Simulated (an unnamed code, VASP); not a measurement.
**Pt3Pb: VASP beside the unnamed code**

```
Pt Pb
1.0
     4.05800    0.00000    0.00000
     0.00000    4.05800    0.00000
     0.00000    0.00000    4.05800
Pt Pb
3 1
Cartesian
  0.0000 2.0290 2.0290
  2.0290 0.0000 2.0290
  2.0290 2.0290 0.0000
  0.0000 0.0000 0.0000
```

Alike in both runs: task electric field gradients; functional PBE; k mesh 9 × 9 × 9; occupations fermi-dirac, width 0.03 eV; no spin polarisation.

|  | VASP | unnamed code |
| --- | --- | --- |
| version | VASP 6.6.1 | unnamed code |
| potentials or method | VASP PAW PBE potentials, release 64 (Pt, Pb_d), cutoff 520 eV | all-electron PAW with datasets made for the crystal, scalar-relativistic |

VASP gave:

* pressure (GPa): 10.4
* Vzz of the field gradient on the site that differs most (V/Å²): -144.7

Task: What did the unnamed code give for the same quantities?

Result: Pressure (GPa): 10.5; Vzz of the field gradient on the site that differs most (V/Å²): -165.9.

The unnamed code ran all-electron here, so the differences hold the error of VASP's frozen core and of both bases. The unnamed code warned: «gradients_without_spin_orbit».

The runs have no spin-orbit coupling, so splittings on Pb, Pt are missing.
